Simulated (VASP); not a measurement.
# LiIn (Fd-3m) in VASP: single point with r2SCAN

Aim: the single point of LiIn with r2SCAN.

Program: VASP 6.6.1. These are calculated values, not measurements. Logs are shortened: lines on timing, memory, paths and dates and some standing lists are left out, and cuts for length are marked.

## 1. The cell of the first run

The structure is cubic, space group Fd-3m (No. 227). The conventional cell has a = 6.828 Å, b = 6.828 Å, c = 6.828 Å, α = 90.00°, β = 90.00°, γ = 90.00°. Li (site symmetry -43m) has 10 In at 2.96 to 3.41 Å and 4 Li at 2.96 Å within 3.9 Å. In (site symmetry -43m) has 10 Li at 2.96 to 3.41 Å and 4 In at 2.96 Å within 3.9 Å.

## 2. Single point, r2SCAN

File POSCAR:

```
LiIn
1.0
    0.0000000000      3.4139291486      3.4139291486
    3.4139291486      0.0000000000      3.4139291486
    3.4139291486      3.4139291486      0.0000000000
Li In
2 2
Direct
    0.0000000000      0.0000000000      0.0000000000
    0.2500000000      0.2500000000      0.2500000000
    0.5000000000      0.5000000000      0.5000000000
    0.7500000000      0.7500000000      0.7500000000
```

File INCAR.step1:

```
PREC = Accurate
ENCUT = 520
ISMEAR = 0
SIGMA = 0.1
LREAL = F
LASPH = T
NELM = 60
NBANDS = 24
GGA = PE
ALGO = Normal
EDIFF = 1E-4
LWAVE = T
LCHARG = F
```

File INCAR.step2:

```
PREC = Accurate
ENCUT = 520
EDIFF = 1E-7
ISMEAR = 0
SIGMA = 0.1
LREAL = F
LASPH = T
NELM = 60
ALGO = Normal
ISIF = 2
LWAVE = F
LCHARG = F
METAGGA = R2SCAN
LMIXTAU = T
NBANDS = 24
ISTART = 1
```

File KPOINTS:

```
regular mesh
0
Gamma
  12 12 12
```

Potentials or basis: VASP PAW PBE potentials, release 64 (Li_sv, In_d).

Run with:

```console
$ cat potpaw_PBE.64/Li_sv/POTCAR potpaw_PBE.64/In_d/POTCAR > POTCAR
$ cp INCAR.step1 INCAR
$ mpirun -np 1 vasp_std > vasp.out
$ cp INCAR.step2 INCAR
$ mpirun -np 1 vasp_std > vasp.out
```

OUTCAR:

```text
PREC = Accurate
   ENCUT = 520
   EDIFF = 1E-7
   ISMEAR = 0
   LREAL = F
   LASPH = T
   NELM = 60
   ISIF = 2
   METAGGA = R2SCAN
   ISTART = 1

 ion  position               nearest neighbor table
   1  0.000  0.000  0.000-   4 2.96   4 2.96   4 2.96   4 2.96
   2  0.250  0.250  0.250-   3 2.96   3 2.96   3 2.96   3 2.96
   3  0.500  0.500  0.500-   2 2.96   2 2.96   2 2.96   2 2.96   4 2.96   4 2.96   4 2.96   4 2.96

   4  0.750  0.750  0.750-   3 2.96   3 2.96   3 2.96   1 2.96   3 2.96   1 2.96   1 2.96   1 2.96

  LATTYP: Found a face centered cubic cell.
 ALAT       =     6.8278582972

  Lattice vectors:

 A1 = (   0.0000000000,   3.4139291486,   3.4139291486)
 A2 = (   3.4139291486,   0.0000000000,   3.4139291486)
 A3 = (   3.4139291486,   3.4139291486,   0.0000000000)

Analysis of symmetry for initial positions (statically):
=====================================================================
 Subroutine PRICEL returns:
 Original cell was already a primitive cell.

 Routine SETGRP: Setting up the symmetry group for a
 face centered cubic supercell.

 Subroutine GETGRP returns: Found 48 space group operations
 (whereof 24 operations were pure point group operations)
 out of a pool of 48 trial point group operations.

The static configuration has the point symmetry T_d .
 The point group associated with its full space group is O_h .

Analysis of symmetry for dynamics (positions and initial velocities):
=====================================================================
 Subroutine PRICEL returns:
 Original cell was already a primitive cell.

 Routine SETGRP: Setting up the symmetry group for a
 face centered cubic supercell.

 Subroutine GETGRP returns: Found 48 space group operations
 (whereof 24 operations were pure point group operations)
 out of a pool of 48 trial point group operations.

The dynamic configuration has the point symmetry T_d .
 The point group associated with its full space group is O_h .

 Subroutine INISYM returns: Found 48 space group operations
 (whereof 24 operations are pure point group operations),
 and found     1 'primitive' translations

----------------------------------------------------------------------------------------

                                     Primitive cell

  volume of cell :      79.5781

  direct lattice vectors                    reciprocal lattice vectors
     0.000000000  3.413929149  3.413929149    -0.146458810  0.146458810  0.146458810
     3.413929149  0.000000000  3.413929149     0.146458810 -0.146458810  0.146458810
     3.413929149  3.413929149  0.000000000     0.146458810  0.146458810 -0.146458810

  length of vectors
     4.828024903  4.828024903  4.828024903     0.253674100  0.253674100  0.253674100

  position of ions in fractional coordinates (direct lattice)
     0.000000000  0.000000000  0.000000000
     0.250000000  0.250000000  0.250000000
     0.500000000  0.500000000  0.500000000
     0.750000000  0.750000000  0.750000000

  ion indices of the primitive-cell ions
   primitive index   ion index
                 1           1
                 2           2
                 3           3
                 4           4

----------------------------------------------------------------------------------------

 KPOINTS: regular mesh

Automatic generation of k-mesh.
 Grid dimensions read from file:
 generate k-points for:   12   12   12

 Generating k-lattice:

  Cartesian coordinates                     Fractional coordinates (reciprocal lattice)
    -0.012204901  0.012204901  0.012204901     0.083333333  0.000000000  0.000000000
     0.012204901 -0.012204901  0.012204901     0.000000000  0.083333333  0.000000000
     0.012204901  0.012204901 -0.012204901     0.000000000  0.000000000  0.083333333

  Length of vectors
     0.021139508  0.021139508  0.021139508

  Shift w.r.t. Gamma in fractional coordinates (k-lattice)
     0.000000000  0.000000000  0.000000000

 Subroutine IBZKPT returns following result:
 ===========================================

 Found     72 irreducible k-points:

 Following reciprocal coordinates:
            Coordinates               Weight
  0.000000  0.000000  0.000000      1.000000
  0.083333  0.000000  0.000000      8.000000
  0.166667  0.000000  0.000000      8.000000
  0.250000  0.000000  0.000000      8.000000
  0.333333  0.000000  0.000000      8.000000
  0.416667  0.000000  0.000000      8.000000
[... 16 lines left out ...]
  0.500000  0.166667  0.000000     24.000000
 -0.416667  0.166667  0.000000     24.000000
 [... further k-points ...]
   k-points           NKPTS =     72   k-points in BZ     NKDIM =     72   number of bands    NBANDS=     24
   number of dos      NEDOS =    301   number of ions     NIONS =      4
   total plane-waves  NPLWV =  46656
   dimension x,y,z NGX =    36 NGY =   36 NGZ =   36
   dimension x,y,z NGXF=    72 NGYF=   72 NGZF=   72
   ions per type =               2   2
   NGX,Y,Z   is equivalent  to a cutoff of  12.40, 12.40, 12.40 a.u.
   NGXF,Y,Z  is equivalent  to a cutoff of  24.79, 24.79, 24.79 a.u.
 SYSTEM =  unknown system
   PREC   = accura    normal or accurate (medium, high low for compatibility)
   ISTART =      1    job   : 0-new  1-cont  2-samecut
   ICHARG =      0    charge: 1-file 2-atom 10-const
   ISPIN  =      1    spin polarized calculation?
   LNONCOLLINEAR =      F non collinear calculations
   LSORBIT =      F    spin-orbit coupling
   LASPH  =      T    aspherical Exc in radial PAW
   ENCUT  =  520.0 eV  38.22 Ry    6.18 a.u.   8.98  8.98  8.98*2*pi/ulx,y,z
   NELM   =     60;   NELMIN=  2; NELMDL=  0     # of ELM steps
   EDIFF  = 0.1E-06   stopping-criterion for ELM
   LREAL  =      F    real-space projection
   EDIFFG = 0.1E-05   stopping-criterion for IOM
   NSW    =      0    number of steps for IOM
   IBRION =     -1    ionic relax: 0-MD 1-quasi-New 2-CG
   NFREE  =      0    steps in history (QN), initial steepest desc. (CG)
   ISIF   =      2    stress and relaxation
   ISYM   =      2    0-nonsym 1-usesym 2-fastsym
   POTIM  = 0.5000    time-step for ionic-motion
   TEBEG  =    0.0;   TEEND  =   0.0 temperature during run
   PSTRESS=    0.0 pullay stress
   NELECT =      32.0000    total number of electrons
   NUPDOWN=      -1.0000    fix difference up-down
   EMIN   =  10.00;   EMAX   =-10.00  energy-range for DOS
   EFERMI =   0.00;   METHOD = LEGACY
   ISMEAR =     0;   SIGMA  =   0.10  broadening in eV -4-tet -1-fermi 0-gaus
   EFERMI_NEDOS =   21; number of points for ismear=-14 and -15
   IALGO  =     38    algorithm
   IMIX   =      4    mixing-type and parameters
     AMIX     =   0.40;   BMIX     =  1.00
     AMIX_MAG =   1.60;   BMIX_MAG =  1.00
  volume/ion in A,a.u.               =      19.89       134.25
  Fermi-wavevector in a.u.,A,eV,Ry     =   1.208353  2.283455 19.866082  1.460116
  Thomas-Fermi vector in A             =   2.343963
   LORBIT       =      0    0 simple, 1 ext, 2 COOP (PROOUT), +10 PAW based schemes
   METAGGA = R2SCAN    functional components
   LHFCALC =     F    Hartree Fock is set to
   AEXX    =    0.0000 exact exchange contribution
   IVDW    =     0    specifies the selected vdW correction
   LEPSILON=     F    determine dielectric tensor
   LRPA    =     F    only Hartree local field effects (RPA)
 non-spin polarized calculation
 Gauss-broadening in eV      SIGMA  =   0.10
  energy-cutoff  :      520.00
  volume of cell :       79.58
 maximum number of plane-waves:      2168
   NGX = 17   NGY = 17   NGZ = 17

 number of electron      31.9999971 magnetization

 Free energy of the ion-electron system (eV)
  ---------------------------------------------------
  ext. energy  EPLUGINS =         0.00000000
  ---------------------------------------------------
  free energy    TOTEN  =       -51.40270776 eV

  energy without entropy =      -51.39872449  energy(sigma->0) =      -51.40071613

 E-fermi :   6.5385     XC(G=0): -10.1284

 val. band max:        6.5319868541   @ k =  -0.1667   0.0833   0.0000
 cond. band min:       6.5554264661   @ k =  -0.4167   0.4167   0.0000
 fundamental gap:      0.0234396120
 Fermi energy:         6.5384757639

 k-point     1 :       0.0000    0.0000    0.0000
  band No.  band energies     occupation
      1     -43.0960      2.00000
      2     -43.0793      2.00000
      3      -9.4285      2.00000
      4      -9.4285      2.00000
      5      -9.4285      2.00000
      6      -9.3790      2.00000
[... 16 lines left out ...]
     23      10.2363      0.00000
     24      10.9937      0.00000

 k-point     2 :       0.0833    0.0000    0.0000
  band No.  band energies     occupation
      1     -43.0958      2.00000
      2     -43.0796      2.00000
      3      -9.4385      2.00000
      4      -9.4385      2.00000
      5      -9.4268      2.00000
      6      -9.3659      2.00000
[... 16 lines left out ...]
     23      10.3155      0.00000
     24      11.2250      0.00000

 k-point     3 :       0.1667    0.0000    0.0000
  band No.  band energies     occupation
      1     -43.0952      2.00000
      2     -43.0802      2.00000
      3      -9.4536      2.00000
      4      -9.4536      2.00000
      5      -9.4224      2.00000
      6      -9.3429      2.00000
[... 16 lines left out ...]
     23      10.4523      0.00000
     24      12.0767      0.00000

 k-point     4 :       0.2500    0.0000    0.0000
  band No.  band energies     occupation
      1     -43.0943      2.00000
      2     -43.0811      2.00000
      3      -9.4641      2.00000
      4      -9.4641      2.00000
      5      -9.4168      2.00000
      6      -9.3237      2.00000
[... 16 lines left out ...]
     23      11.2817      0.00000
     24      13.5842      0.00000

 k-point     5 :       0.3333    0.0000    0.0000
  band No.  band energies     occupation
      1     -43.0932      2.00000
      2     -43.0823      2.00000
      3      -9.4689      2.00000
      4      -9.4689      2.00000
      5      -9.4117      2.00000
      6      -9.3129      2.00000
[... 451 lines left out ...]
 k-point    22 :       0.4167    0.1667    0.0000
  band No.  band energies     occupation
      1     -43.0921      2.00000
      2     -43.0833      2.00000
      3      -9.4979      2.00000
      4      -9.4688      2.00000
      5      -9.4003      2.00000
      6      -9.2942      2.00000
[... 16 lines left out ...]
     23      13.5297      0.00000
     24      15.0761      0.00000

 k-point    23 :       0.5000    0.1667    0.0000
  band No.  band energies     occupation
      1     -43.0913      2.00000
      2     -43.0842      2.00000
      3      -9.5034      2.00000
      4      -9.4762      2.00000
      5      -9.3823      2.00000
      6      -9.2790      2.00000
[... 16 lines left out ...]
     23      14.0991      0.00000
     24      14.6963      0.00000

 k-point    24 :      -0.4167    0.1667    0.0000
  band No.  band energies     occupation
      1     -43.0912      2.00000
      2     -43.0843      2.00000
      3      -9.5025      2.00000
      4      -9.4829      2.00000
      5      -9.3705      2.00000
      6      -9.2821      2.00000
[... 16 lines left out ...]
     23      13.2518      0.00000
     24      15.8676      0.00000

 [... further k-points ...]
[... 5 lines left out ...]
  --------------------------------------------------------------------------------------
  -------------------------------------------------------------------------------------
  Total       -0.1530989     -0.1530989     -0.1530989     -0.0000000      0.0000000     -0.0000000
  in kB       -3.0824017     -3.0824017     -3.0824017     -0.0000000      0.0000000     -0.0000000
  external PRESSURE =      -3.0824017 kB  Pullay stress =       0.0000000 kB

 VOLUME and BASIS-vectors are now :
 -----------------------------------------------------------------------------
  energy-cutoff  :      520.00
  volume of cell :       79.58
      direct lattice vectors                 reciprocal lattice vectors
     0.000000000  3.413929149  3.413929149    -0.146458810  0.146458810  0.146458810
     3.413929149  0.000000000  3.413929149     0.146458810 -0.146458810  0.146458810
     3.413929149  3.413929149  0.000000000     0.146458810  0.146458810 -0.146458810

 POSITION                                       TOTAL-FORCE (eV/Angst)
 -----------------------------------------------------------------------------------
      0.00000      0.00000      0.00000         0.000000     -0.000000     -0.000000
      1.70696      1.70696      1.70696        -0.000000     -0.000000     -0.000000
      3.41393      3.41393      3.41393        -0.000000     -0.000000      0.000000
      5.12089      5.12089      5.12089         0.000000      0.000000     -0.000000
 -----------------------------------------------------------------------------------
    total drift:                                0.000000      0.000000      0.000000

  FREE ENERGIE OF THE ION-ELECTRON SYSTEM (eV)
  ---------------------------------------------------
  free  energy   TOTEN  =       -51.4027077595 eV

  energy  without entropy=      -51.3987244937  energy(sigma->0) =      -51.40071613
```

Run time: 18 min. Hardware: 1 thread of Oxide Virtual Turin-like, shared host; peak memory 0.26 GiB.

Results:

```yaml
Free_energy: -51.4027 eV
Band_gap_on_the_k_mesh: zero (band 16 reaches 7.01 eV, above the bottom of band 17 at 6.47 eV)
```

Caveat: the cutoff is under 1.25 times the usual one of these potentials, so pressure, stress and relaxed cells hold a basis-set (Pulay) error; the PAW data sets were made with another functional, which shifts forces and pressure a little; spin-orbit coupling is left out, which moves the levels of the heavy elements.
